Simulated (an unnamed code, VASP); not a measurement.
# BeSe in two plane-wave programs

Aim: how closely do two programs agree when they are given the same cell, functional and k mesh? The cell is taken from a series of runs on this material, whose earlier steps may have relaxed, scaled, displaced or heated it; both programs get it as it stands.

Calculated with the unnamed code; plane waves, with VASP 6.6.1 beside it; PBE.

### 1. The starting structure

The structure is cubic, space group F-43m (No. 216). Conventional cell: a = 5.152 Å, b = 5.152 Å, c = 5.152 Å, α = 90.00°, β = 90.00°, γ = 90.00°. Nearest to Be lie 4 Se at 2.23 Å. Nearest to Se lie 4 Be at 2.23 Å. Farther neighbours and most contacts between anions are not listed.

### 2. VASP: single point, PBE

With cell and atoms fixed, the geometry can't cause a difference; cores, projectors, grids and the points listed under the comparison can.

Lines of VASP's logs that name or quote its potential files are left out.

Input file INCAR:

```
ALGO = Normal ; EDIFF = 1E-7
ENCUT = 520 ; GGA = PE
ISIF = 2 ; ISMEAR = 0
LASPH = T ; LCHARG = F
LREAL = F ; LWAVE = F
NBANDS = 11 ; NELM = 60
PREC = Accurate ; SIGMA = 0.01
```

Input file POSCAR:

```
BeSe
1.0
    0.0000000000      2.5758251503      2.5758251503
    2.5758251503      0.0000000000      2.5758251503
    2.5758251503      2.5758251503      0.0000000000
Be Se
1 1
Direct
    0.0000000000      0.0000000000      0.0000000000
    0.2500000000      0.2500000000      0.2500000000
```

Input file KPOINTS:

```
k-points
0
Gamma
  8 8 8
```

Potentials, in the order of the species: Be and Se (PBE family, release 64).

Started as:

```console
mpirun -np 1 vasp_std > vasp.out
```

Numbers of over 12 decimals in the logs are rounded to 6 here.

Output:

```text
[banner, memory and clock lines left out]
POSCAR found type information on POSCAR BeSe
 POSCAR found :  2 types and       2 ions
 LDA part: xc-table for (Slater+PW92), standard interpolation
 POSCAR, INCAR and KPOINTS ok, starting setup
 FFT: planning ... GRIDC
 FFT: planning ... GRID_SOFT
 FFT: planning ... GRID
 WAVECAR not read
 entering main loop
N       E                     dE             d eps       ncg     rms          rms(c)
DAV:   1     0.210446838625E+02    0.21045E+02   -0.35583E+03   638   0.606E+02
DAV:   2    -0.772559740294E+01   -0.28770E+02   -0.27693E+02   821   0.107E+02
DAV:   3    -0.896945731607E+01   -0.12439E+01   -0.12416E+01   856   0.226E+01
DAV:   4    -0.897446753651E+01   -0.50102E-02   -0.50097E-02   753   0.161E+00
DAV:   5    -0.897448217487E+01   -0.14638E-04   -0.14638E-04   810   0.932E-02    0.337E+00
DAV:   6    -0.888794635485E+01    0.86536E-01   -0.47522E-02   747   0.114E+00    0.210E+00
DAV:   7    -0.885538618525E+01    0.32560E-01   -0.89384E-02   795   0.156E+00    0.245E-01
DAV:   8    -0.885649743300E+01   -0.11112E-02   -0.25681E-03   710   0.294E-01    0.501E-02
DAV:   9    -0.885665485482E+01   -0.15742E-03   -0.16346E-04   829   0.832E-02    0.277E-02
DAV:  10    -0.885666630652E+01   -0.11452E-04   -0.16018E-05   746   0.214E-02    0.506E-03
DAV:  11    -0.885666981529E+01   -0.35088E-05   -0.55830E-06   770   0.131E-02    0.259E-03
DAV:  12    -0.885666988045E+01   -0.65157E-07   -0.23219E-07   785   0.300E-03
   1 F= -.88566699E+01 E0= -.88566699E+01  d E =-.133809E-35
```

Parts of OUTCAR (step 2):

```text
 ion  position               nearest neighbor table
   1  0.000  0.000  0.000-   2 2.23   2 2.23   2 2.23   2 2.23
   2  0.250  0.250  0.250-   1 2.23   1 2.23   1 2.23   1 2.23

----------------------------------------------------------------------------------------

  volume of cell :      34.1806

  direct lattice vectors                    reciprocal lattice vectors
     0.000000000  2.575825150  2.575825150    -0.194112555  0.194112555  0.194112555
     2.575825150  0.000000000  2.575825150     0.194112555 -0.194112555  0.194112555
     2.575825150  2.575825150  0.000000000     0.194112555  0.194112555 -0.194112555

 Following reciprocal coordinates:
            Coordinates               Weight
  0.000000  0.000000  0.000000      1.000000
  0.125000  0.000000  0.000000      8.000000
  0.250000  0.000000  0.000000      8.000000
  0.375000  0.000000  0.000000      8.000000
  0.500000  0.000000  0.000000      4.000000
  0.125000  0.125000  0.000000      6.000000
  0.250000  0.125000  0.000000     24.000000
  0.375000  0.125000  0.000000     24.000000
  0.500000  0.125000  0.000000     24.000000
 -0.375000  0.125000  0.000000     24.000000
 -0.250000  0.125000  0.000000     24.000000
 -0.125000  0.125000  0.000000     12.000000
  0.250000  0.250000  0.000000      6.000000
  0.375000  0.250000  0.000000     24.000000
  0.500000  0.250000  0.000000     24.000000
 -0.375000  0.250000  0.000000     24.000000
 -0.250000  0.250000  0.000000     12.000000
  0.375000  0.375000  0.000000      6.000000
  0.500000  0.375000  0.000000     24.000000
 -0.375000  0.375000  0.000000     12.000000
  0.500000  0.500000  0.000000      3.000000
  0.375000  0.250000  0.125000     24.000000
  0.500000  0.250000  0.125000     48.000000
 -0.375000  0.250000  0.125000     24.000000
 [... further k-points ...]
   k-points           NKPTS =     29   k-points in BZ     NKDIM =     29   number of bands    NBANDS=     11
   number of dos      NEDOS =    301   number of ions     NIONS =      2
   total plane-waves  NPLWV =  21952
   dimension x,y,z NGX =    28 NGY =   28 NGZ =   28
[...]
k-point     8 :       0.3750    0.1250    0.0000
  band No.  band energies     occupation
      1      -9.4325      2.00000
      2      -1.1599      2.00000
      3       1.9282      2.00000
      4       1.9455      2.00000
      5       8.0311      0.00000
      6       9.3737      0.00000
      7      10.2671      0.00000
      8      11.4084      0.00000
      9      15.1667      0.00000
     10      16.3147      0.00000
     11      16.8070      0.00000

 k-point     9 :       0.5000    0.1250    0.0000
  band No.  band energies     occupation
      1      -9.0650      2.00000
      2      -2.1254      2.00000
      3       1.5140      2.00000
      4       1.9399      2.00000
      5       8.0958      0.00000
      6       9.3353      0.00000
      7      10.0103      0.00000
      8      13.0210      0.00000
      9      15.4277      0.00000
     10      17.5955      0.00000
     11      17.6867      0.00000

 k-point    10 :      -0.3750    0.1250    0.0000
  band No.  band energies     occupation
      1      -9.1518      2.00000
      2      -1.9135      2.00000
      3       1.3432      2.00000
      4       2.2084      2.00000
      5       8.2566      0.00000
      6       9.4367      0.00000
      7       9.7430      0.00000
      8      13.1685      0.00000
      9      15.2668      0.00000
     10      15.5862      0.00000
     11      17.9120      0.00000

 [... further k-points ...]

------------------------ aborting loop because EDIFF is reached ----------------------------------------

  FORCE on cell =-STRESS in cart. coord.  units (eV):
  Direction    XX          YY          ZZ          XY          YZ          ZX
  --------------------------------------------------------------------------------------
  augment    -4.33952    -4.33952    -4.33952    -0.00001    -0.00001    -0.00001
  -------------------------------------------------------------------------------------
  Total        0.2922735      0.2922735      0.2922735      0.0000000     -0.0000000      0.0000000
  in kB       13.7000090     13.7000090     13.7000090      0.0000000     -0.0000000      0.0000000
  external PRESSURE =      13.7000090 kB  Pullay stress =       0.0000000 kB

 VOLUME and BASIS-vectors are now :
 -----------------------------------------------------------------------------
  energy-cutoff  :      520.00
  volume of cell :       34.18
      direct lattice vectors                 reciprocal lattice vectors
     0.000000000  2.575825150  2.575825150    -0.194112555  0.194112555  0.194112555
     2.575825150  0.000000000  2.575825150     0.194112555 -0.194112555  0.194112555
     2.575825150  2.575825150  0.000000000     0.194112555  0.194112555 -0.194112555

 POSITION                                       TOTAL-FORCE (eV/Angst)
 -----------------------------------------------------------------------------------
      0.00000      0.00000      0.00000        -0.000000     -0.000000     -0.000000
      1.28791      1.28791      1.28791         0.000000      0.000000      0.000000
 -----------------------------------------------------------------------------------
    total drift:                                0.000000      0.000000      0.000000

  FREE ENERGIE OF THE ION-ELECTRON SYSTEM (eV)
  ---------------------------------------------------
  free  energy   TOTEN  =        -8.8566698804 eV

  energy  without entropy=       -8.8566698804  energy(sigma->0) =       -8.85666988

[... 14 further parts left out ...]
```

The run ends at a pressure of 1.37 GPa.

### 3. The unnamed code: single point, PBE

The unnamed code runs on its default PAW (the set named soft_2) files.

The same cell, functional and mesh now go to the unnamed code, which takes its cutoff from its data sets.

Input file input.yaml:

```yaml
crystal:
  lattice:
    - [0.0, 2.5758251503, 2.5758251503]
    - [2.5758251503, 0.0, 2.5758251503]
    - [2.5758251503, 2.5758251503, 0.0]
  atoms:
    - { symbol: Be, position: [0.0, 0.0, 0.0] }
    - { symbol: Se, position: [0.25, 0.25, 0.25] }
kpoints:
  mp_grid: { grid: [8, 8, 8] }
hamiltonian:
  xc: pbe
scf:
  occupations: { method: fixed }
output:
  forces: true
  stress: true
  eigenvalues: true
  write_density: true
  write_potential: true
  elf: true
  volumetric_format: npy
```

Started as:

```console
dft run input.yaml --threads 2 --pin off --max-ram 5120MiB --backend cpu --events-out ev --progress --plain --runs-dir out
```

Output:

```text
Engine: dft, aarch64-unknown-linux-gnu
Pseudopotentials: kind: paw
Pseudopotential: Be, paw, valence charge 2, recommended cutoff 420 eV (normal), Be.paw
Pseudopotential: Se, paw, valence charge 16, recommended cutoff 420 eV (normal), Se.paw
Functional definition: PBE
  parameter kappa = 0.804
  parameter beta = 0.066725
  exchange = pbe_x(kappa = kappa, mu = beta*pi^2/3)
  correlation = pbe_c(beta = beta)
Crystal: 2 atoms, lattice volume = 34.181 Å³
Basis set: ecut = 420 eV, 645 PW (Γ), exchange–correlation on 50×50×50 points (8 copies of the dense FFT grid, shifted against one another)
Bands: 13, of which v1, the nominal top of the filled ones, is band 9 counted from 1 (8 counted from 0)
Symmetry: 24 space group operations
Space group: F-43m (ITA 216), of the structure as read, at distance tolerance 3.2e-5 Å
k-points: 29 of 512 (time reversal used)
Non-local potential: Be, projectors of the file, l = 0: 2, l = 1: 2, l = 2: 1
Non-local potential: Se, projectors of the file, l = 0: 2, l = 1: 2, l = 2: 3, l = 3: 1
PAW form: soft (Blöchl's): semilocal exchange-correlation on the pseudo side does not see the compensation charge
PAW one-centre angular grid: Be, 110 points (default); XC on 64 Gauss nodes
PAW one-centre angular grid: Se, 590 points (default); XC on 64 Gauss nodes
Initial density: superposition of atomic densities (neutral atoms: chi_scale 0, normalization atom), corrected by the library's trained network
Initial wavefunctions: pseudopotential atomic-orbital guess
Functional: x = pbe(κ = 0.804, μ = 0.219515), c = pbe(β = 0.066725)
SCF iter   1: F=—  HF=-5563.435338 eV  |F-HF|=—  |Δ(HF+E_count)|=         —  Δρ=4.26e-4  dr2=2.15e-5  ethr=1.77e-3  ⟨swp⟩=4.8  Hψ=1982  notcnv=0  defer=49
preconditioner: auto → none  [insulator: Δε(μ)=2.640 eV  Ē_g=12.115 eV  n_scr=14 (ndim 8)  ℏωp=18.0 eV  f_vac=0.012  ε∞_Penn≈3.2]
SCF iter   2: F=—  HF=-5563.435357 eV  |F-HF|=—  |Δ(HF+E_count)|=   1.85e-5  Δρ=3.09e-4  dr2=3.21e-5  ethr=1.19e-7  ⟨swp⟩=2.0  Hψ=917  notcnv=0  defer=55
SCF iter   3: F=—  HF=-5563.435366 eV  |F-HF|=—  |Δ(HF+E_count)|=   8.70e-6  Δρ=1.19e-4  dr2=1.16e-6  ethr=1.19e-7  ⟨swp⟩=2.4  Hψ=623  notcnv=0  defer=57
SCF iter   4: F=—  HF=-5563.435376 eV  |F-HF|=—  |Δ(HF+E_count)|=   1.04e-5  Δρ=5.36e-5  dr2=7.92e-7  ethr=6.46e-9  ⟨swp⟩=2.9  Hψ=635  notcnv=0  defer=57
SCF iter   5: F=—  HF=-5563.435377 eV  |F-HF|=—  |Δ(HF+E_count)|=   9.44e-7  Δρ=2.00e-5  dr2=1.70e-7  ethr=4.40e-9  ⟨swp⟩=2.4  Hψ=554  notcnv=0  defer=57
SCF iter   6: F=-5563.435377 eV  HF=-5563.435377 eV  |F-HF|=2.93e-8  |Δ(HF+E_count)|=   4.50e-9  Δρ=7.20e-6  dr2=2.75e-8  ethr=5.56e-10  ⟨swp⟩=9.9  Hψ=2666  notcnv=0
SCF 1 converged in 6 iterations: F = -5563.435377 eV  dr2 = 2.75e-8
  greatest PAW one-centre occupation: 1.000 electrons in one spin orbital (limit 2), on the Se atom at site 1 (counted from 0), in its partial waves of l = 2
SCF converged after 6 iterations
Free energy (F): -5563.435377 eV
Harris-Foulkes:  -5563.435377 eV  (|F-HF|=2.93e-8)
Internal energy: -5563.435377 eV  (E = F + TS)
E sigma→0 (E₀):  -5563.435377 eV
Fermi energy:    6.917179 eV
--- Per-component energies (eV) ---
  E_band       = -384.243470
  E_kinetic    = 139.204690
  E_local      = -2526.223157  (includes V_loc(G=0)·N_el)
  E_nonlocal   = -591.892737
  E_hartree    = 1247.706703
  E_xc         = -124.119278
  E_vxc        = -119.235234  (∫ρ·V_xc dr)
  E_paw        = -1970.381808  (= ΣΔE_a)
  E_vpaw       = 218.497980  (= ΣTr[D̂ρ^β])
  E_aug_tail   = -0.000526  (compensation charges beyond the density's cutoff)
  E_ewald      = -1737.729266
  E_smearing   = -0.000000  (= −TS)
  E_closure    = 0.000000  (closes the sum)
  Σ components = -5563.435377   (vs F -5563.435377, Δ=0.00e0)
--- Forces (eV/Å), atoms counted from 1 ---
  atom   1  Be     0.00000000     0.00000000    -0.00000000
  atom   2  Se    -0.00000000    -0.00000000     0.00000000
  max |Σ_I F_I| component: 3.56e-16 eV/Å
--- Stress (GPa, compression-positive) ---
        1.177558       0.000000      -0.000000
       -0.000000       1.177558       0.000000
       -0.000000       0.000000       1.177558
  P = ⅓ Tr σ = 1.1776 GPa (11.776 kbar)
--- Band table (eV; the first three rows and the last of 29) ---
  k-point 0: bands = [... 5 lower, -6.8544, 6.9172, 6.9172, 6.9172, 11.2511, 11.9403, 11.9403, 11.9403]
  k-point 1: bands = [... 5 lower, -6.7022, 5.6117, 6.7082, 6.7082, 11.4776, 12.2872, 12.2872, 13.0457]
  k-point 2: bands = [... 5 lower, -6.2884, 3.5332, 6.2969, 6.2969, 11.3924, 12.8323, 12.8323, 15.2308]
  k-point 28: bands = [... 5 lower, -5.0346, 2.5306, 3.1390, 3.6487, 13.0657, 14.0380, 14.3066, 14.9221]
```

The job ended after 1.4 s (2 threads of Arm Neoverse V2, shared host).

Reading the cycles: dr2 is the Hartree energy of the density residual (eV), the measure of convergence; HF is the Harris–Foulkes estimate of the energy, which meets the free energy F at convergence.

The run ends at a pressure of 1.18 GPa.

### 4. Differences

Known differences besides the potentials themselves: fixed occupations in the unnamed code, narrow Gaussian smearing in VASP; the data sets hold 18 valence electrons in the unnamed code (on its default PAW (the set named soft_2) files) and 8 in VASP; the cutoff is 420 eV in the unnamed code and 520 eV in VASP. Total energies have different zeros and are not compared.

Both answers:

```
              quantity  unnamed  VASP  difference
        pressure (GPa)    1.18   1.37       -0.19
gap on the k mesh (eV)   2.643  2.631      +0.011
```

A gap on the mesh is an upper bound, since the band edges may lie between its points.

### 5. What came out

| Item | Value |
| --- | --- |
| difference in gap on the k mesh (single point, PBE) | 0.011 eV |

The difference in gap on the k mesh is 0.011 eV (single point, PBE), within the 0.08 eV picked in this series as the mark of a large difference. The data sets hold unlike numbers of valence electrons (18 in the unnamed code and 8 in VASP), so part of the differences may come from the potentials. Such differences can come from data sets, numerical settings and the points named under the comparisons, not from the functional's error against experiment.

[Lines on the potential files, build, host, timing and source positions are cut from VASP's logs without a mark.]

[Logs are printed without paths, hosts, clocks, repeated set-up lines and the standing remarks that a program may print on its own settings, such as how far it seeks lower states.]

[Hosts, paths, dates, database ids (printed as entryN), source tags and the programs' standing remarks are cut or masked in the printed files.]

[VASP runs that did not converge can be left out without a line of their own.]
